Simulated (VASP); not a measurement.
# O (P2/m) in VASP: single point with PBEsol

Aim: the single point of O with PBEsol.

Program: VASP 6.6.1. These are calculated values, not measurements. Logs are shortened: lines on timing, memory, paths and dates and some standing lists are left out, and cuts for length are marked.

## (1) The cell of the first run

The structure is monoclinic, space group P2/m (No. 10). Conventional cell: a = 1.776 Å, b = 1.776 Å, c = 3.054 Å, α = 90.00°, β = 93.44°, γ = 90.00°. Within 2.4 Å of O (site symmetry 2/m) lie 4 O at 1.78 Å.

## (2) Single point, PBEsol (strain -0.0600 x Voigt [0, 0, 0, 0, 1, 0])

File INCAR:

```
SYSTEM = O
ALGO = Normal
EDIFF = 1E-7
ENCUT = 520
GGA = PS
ISIF = 2
ISMEAR = 0
LASPH = .TRUE.
LCHARG = .FALSE.
LREAL = .FALSE.
LWAVE = .FALSE.
NBANDS = 9
NELM = 100
PREC = Accurate
SIGMA = 0.15
```

File KPOINTS:

```
k-points
0
G
  26 26 16
  0 0 0
```

File POSCAR:

```
O
1.0
    1.7755912592      0.0000000000     -0.0532677378
    0.0000000000      1.7755912592      0.0000000000
   -0.0915915210      0.0000000000      3.0530507000
O
1
Direct
    0.0000000000      0.0000000000      0.0000000000
```

Potentials or basis: VASP PAW PBE potentials, release 64 (O).

Started as:

```console
$ cat potpaw_PBE.64/O/POTCAR > POTCAR
$ mpirun -np 1 vasp_std > vasp.out
```

OUTCAR:

```text
SYSTEM = O
   EDIFF = 1E-7
   ENCUT = 520
   GGA = PS
   ISIF = 2
   ISMEAR = 0
   LASPH = .TRUE.
   LREAL = .FALSE.
   NELM = 100
   PREC = Accurate

 ion  position               nearest neighbor table
   1  0.000  0.000  0.000-

  LATTYP: Found a simple monoclinic cell.
 ALAT       =     1.7763900956
 B/A-ratio  =     0.9995503035
 C/A-ratio  =     1.7194558062
 COS(beta)  =    -0.0599460486

  Lattice vectors:

 A1 = (   1.7755912592,   0.0000000000,  -0.0532677378)
 A2 = (   0.0000000000,   1.7755912592,   0.0000000000)
 A3 = (  -0.0915915210,   0.0000000000,   3.0530507000)

Analysis of symmetry for initial positions (statically):
=====================================================================
 Subroutine PRICEL returns:
 Original cell was already a primitive cell.

 Routine SETGRP: Setting up the symmetry group for a
 simple monoclinic supercell.

 Subroutine GETGRP returns: Found  4 space group operations
 (whereof  4 operations were pure point group operations)
 out of a pool of  4 trial point group operations.

The static configuration has the point symmetry C_2h.

Analysis of symmetry for dynamics (positions and initial velocities):
=====================================================================
 Subroutine PRICEL returns:
 Original cell was already a primitive cell.

 Routine SETGRP: Setting up the symmetry group for a
 simple monoclinic supercell.

 Subroutine GETGRP returns: Found  4 space group operations
 (whereof  4 operations were pure point group operations)
 out of a pool of  4 trial point group operations.

The dynamic configuration has the point symmetry C_2h.

 Subroutine INISYM returns: Found  4 space group operations
 (whereof  4 operations are pure point group operations),
 and found     1 'primitive' translations

----------------------------------------------------------------------------------------

                                     Primitive cell

  volume of cell :       9.6168

  direct lattice vectors                    reciprocal lattice vectors
     1.775591259  0.000000000 -0.053267738     0.563700010  0.000000000  0.016911000
     0.000000000  1.775591259  0.000000000     0.000000000  0.563192680  0.000000000
    -0.091591521  0.000000000  3.053050700     0.009835089  0.000000000  0.327836289

  length of vectors
     1.776390096  1.775591259  3.054424264     0.563953618  0.563192680  0.327983782

  position of ions in fractional coordinates (direct lattice)
     0.000000000  0.000000000  0.000000000
[... 75 lines left out ...]
   NELM   =    100;   NELMIN=  2; NELMDL= -5     # of ELM steps
   EDIFF  = 0.1E-06   stopping-criterion for ELM
   LREAL  =      F    real-space projection
   EDIFFG = 0.1E-05   stopping-criterion for IOM
   NSW    =      0    number of steps for IOM
   IBRION =     -1    ionic relax: 0-MD 1-quasi-New 2-CG
   NFREE  =      0    steps in history (QN), initial steepest desc. (CG)
   ISIF   =      2    stress and relaxation
   ISYM   =      2    0-nonsym 1-usesym 2-fastsym
   POTIM  = 0.5000    time-step for ionic-motion
   TEBEG  =    0.0;   TEEND  =   0.0 temperature during run
   PSTRESS=    0.0 pullay stress
   NELECT =       6.0000    total number of electrons
   NUPDOWN=      -1.0000    fix difference up-down
   EMIN   =  10.00;   EMAX   =-10.00  energy-range for DOS
   EFERMI =   0.00;   METHOD = LEGACY
   ISMEAR =     0;   SIGMA  =   0.15  broadening in eV -4-tet -1-fermi 0-gaus
   EFERMI_NEDOS =   21; number of points for ismear=-14 and -15
   IALGO  =     38    algorithm
   IMIX   =      4    mixing-type and parameters
     AMIX     =   0.40;   BMIX     =  1.00
     AMIX_MAG =   1.60;   BMIX_MAG =  1.00
  volume/ion in A,a.u.               =       9.62        64.90
  Fermi-wavevector in a.u.,A,eV,Ry     =   1.398886  2.643511 26.624988  1.956881
  Thomas-Fermi vector in A             =   2.522000
   LORBIT       =      0    0 simple, 1 ext, 2 COOP (PROOUT), +10 PAW based schemes
   GGA     = PS    functional components
   LHFCALC =     F    Hartree Fock is set to
   AEXX    =    0.0000 exact exchange contribution
   IVDW    =     0    specifies the selected vdW correction
   LEPSILON=     F    determine dielectric tensor
   LRPA    =     F    only Hartree local field effects (RPA)
 non-spin polarized calculation
 Gauss-broadening in eV      SIGMA  =   0.15
  energy-cutoff  :      520.00
  volume of cell :        9.62
 maximum number of plane-waves:       272
 NGX is ok and might be reduce to    14
   NGX =  7   NGY =  7   NGZ = 11

 number of electron       6.0000005 magnetization

 Free energy of the ion-electron system (eV)
  ---------------------------------------------------
  ext. energy  EPLUGINS =         0.00000000
  ---------------------------------------------------
  free energy    TOTEN  =        -3.74519185 eV

  energy without entropy =       -3.73889162  energy(sigma->0) =       -3.74204174

 E-fermi :   0.5359     XC(G=0): -10.5828

 val. band max:        0.5347898485   @ k =  -0.2308   0.3077   0.1875
 cond. band min:       0.5359472683   @ k =  -0.3077   0.2308   0.2500
 fundamental gap:      0.0011574198
 Fermi energy:         0.5358689853

 k-point     1 :       0.0000    0.0000    0.0000
  band No.  band energies     occupation
      1     -22.2760      2.00000
      2      -4.0181      2.00000
      3       4.3476      0.00000
      4       4.3599      0.00000
      5       8.9623      0.00000
      6      28.4907      0.00000
      7      30.2882      0.00000
      8      34.5507      0.00000
      9      52.1079      0.00000
[... 265 lines left out ...]
 k-point    24 :       0.3462    0.0385    0.0000
  band No.  band energies     occupation
      1     -18.4986      2.00000
      2      -5.4421      2.00000
      3      -1.4397      2.00000
      4       5.3302      0.00000
      5      14.3187      0.00000
      6      23.7267      0.00000
      7      27.2703      0.00000
      8      35.6739      0.00000
      9      40.0804      0.00000

 [... further k-points ...]
[... 5 lines left out ...]
  --------------------------------------------------------------------------------------
  -------------------------------------------------------------------------------------
  Total       -0.0840307     -0.0864414      0.0754359      0.0000000      0.0000000      0.0042109
  in kB      -13.9997214    -14.4013508     12.5678078      0.0000000      0.0000000      0.7015545
  external PRESSURE =      -5.2777548 kB  Pullay stress =       0.0000000 kB

 VOLUME and BASIS-vectors are now :
 -----------------------------------------------------------------------------
  energy-cutoff  :      520.00
  volume of cell :        9.62
      direct lattice vectors                 reciprocal lattice vectors
     1.775591259  0.000000000 -0.053267738     0.563700010  0.000000000  0.016911000
     0.000000000  1.775591259  0.000000000     0.000000000  0.563192680  0.000000000
    -0.091591521  0.000000000  3.053050700     0.009835089  0.000000000  0.327836289

 POSITION                                       TOTAL-FORCE (eV/Angst)
 -----------------------------------------------------------------------------------
      0.00000      0.00000      0.00000         0.000000      0.000000      0.000000
 -----------------------------------------------------------------------------------
    total drift:                               -0.000000      0.000000      0.000000

  FREE ENERGIE OF THE ION-ELECTRON SYSTEM (eV)
  ---------------------------------------------------
  free  energy   TOTEN  =        -3.7451918494 eV

  energy  without entropy=       -3.7388916231  energy(sigma->0) =       -3.74204174
```

stdout:

```text
POSCAR found type information on POSCAR O
 POSCAR found :  1 types and       1 ions
 scaLAPACK will be used
 -----------------------------------------------------------------------------
|                                                                             |
|                                                                             |
|     You enforced a specific xc type in the INCAR file but a different       |
|     I HOPE YOU KNOW WHAT YOU ARE DOING!                                     |
|                                                                             |
 -----------------------------------------------------------------------------

 LDA part: xc-table for (Slater+PW92), standard interpolation
 POSCAR, INCAR and KPOINTS ok, starting setup
 FFT: planning ... GRIDC
 FFT: planning ... GRID_SOFT
 FFT: planning ... GRID
 WAVECAR not read
 entering main loop
```

It took 83 s on 1 thread of AMD EPYC 9R45 (Zen 5), shared host; peak memory 0.27 GiB.

Results:

* Free energy: -3.7452 eV
* Pressure: -0.5 GPa
* Band gap on the k mesh: zero (bands 3 and 4 overlap by 5.25 eV)

Caveat: the cell differs from its parent crystal (strain -0.0600 x Voigt [0, 0, 0, 0, 1, 0]); the PAW data sets were made with another functional, which shifts forces and pressure a little.
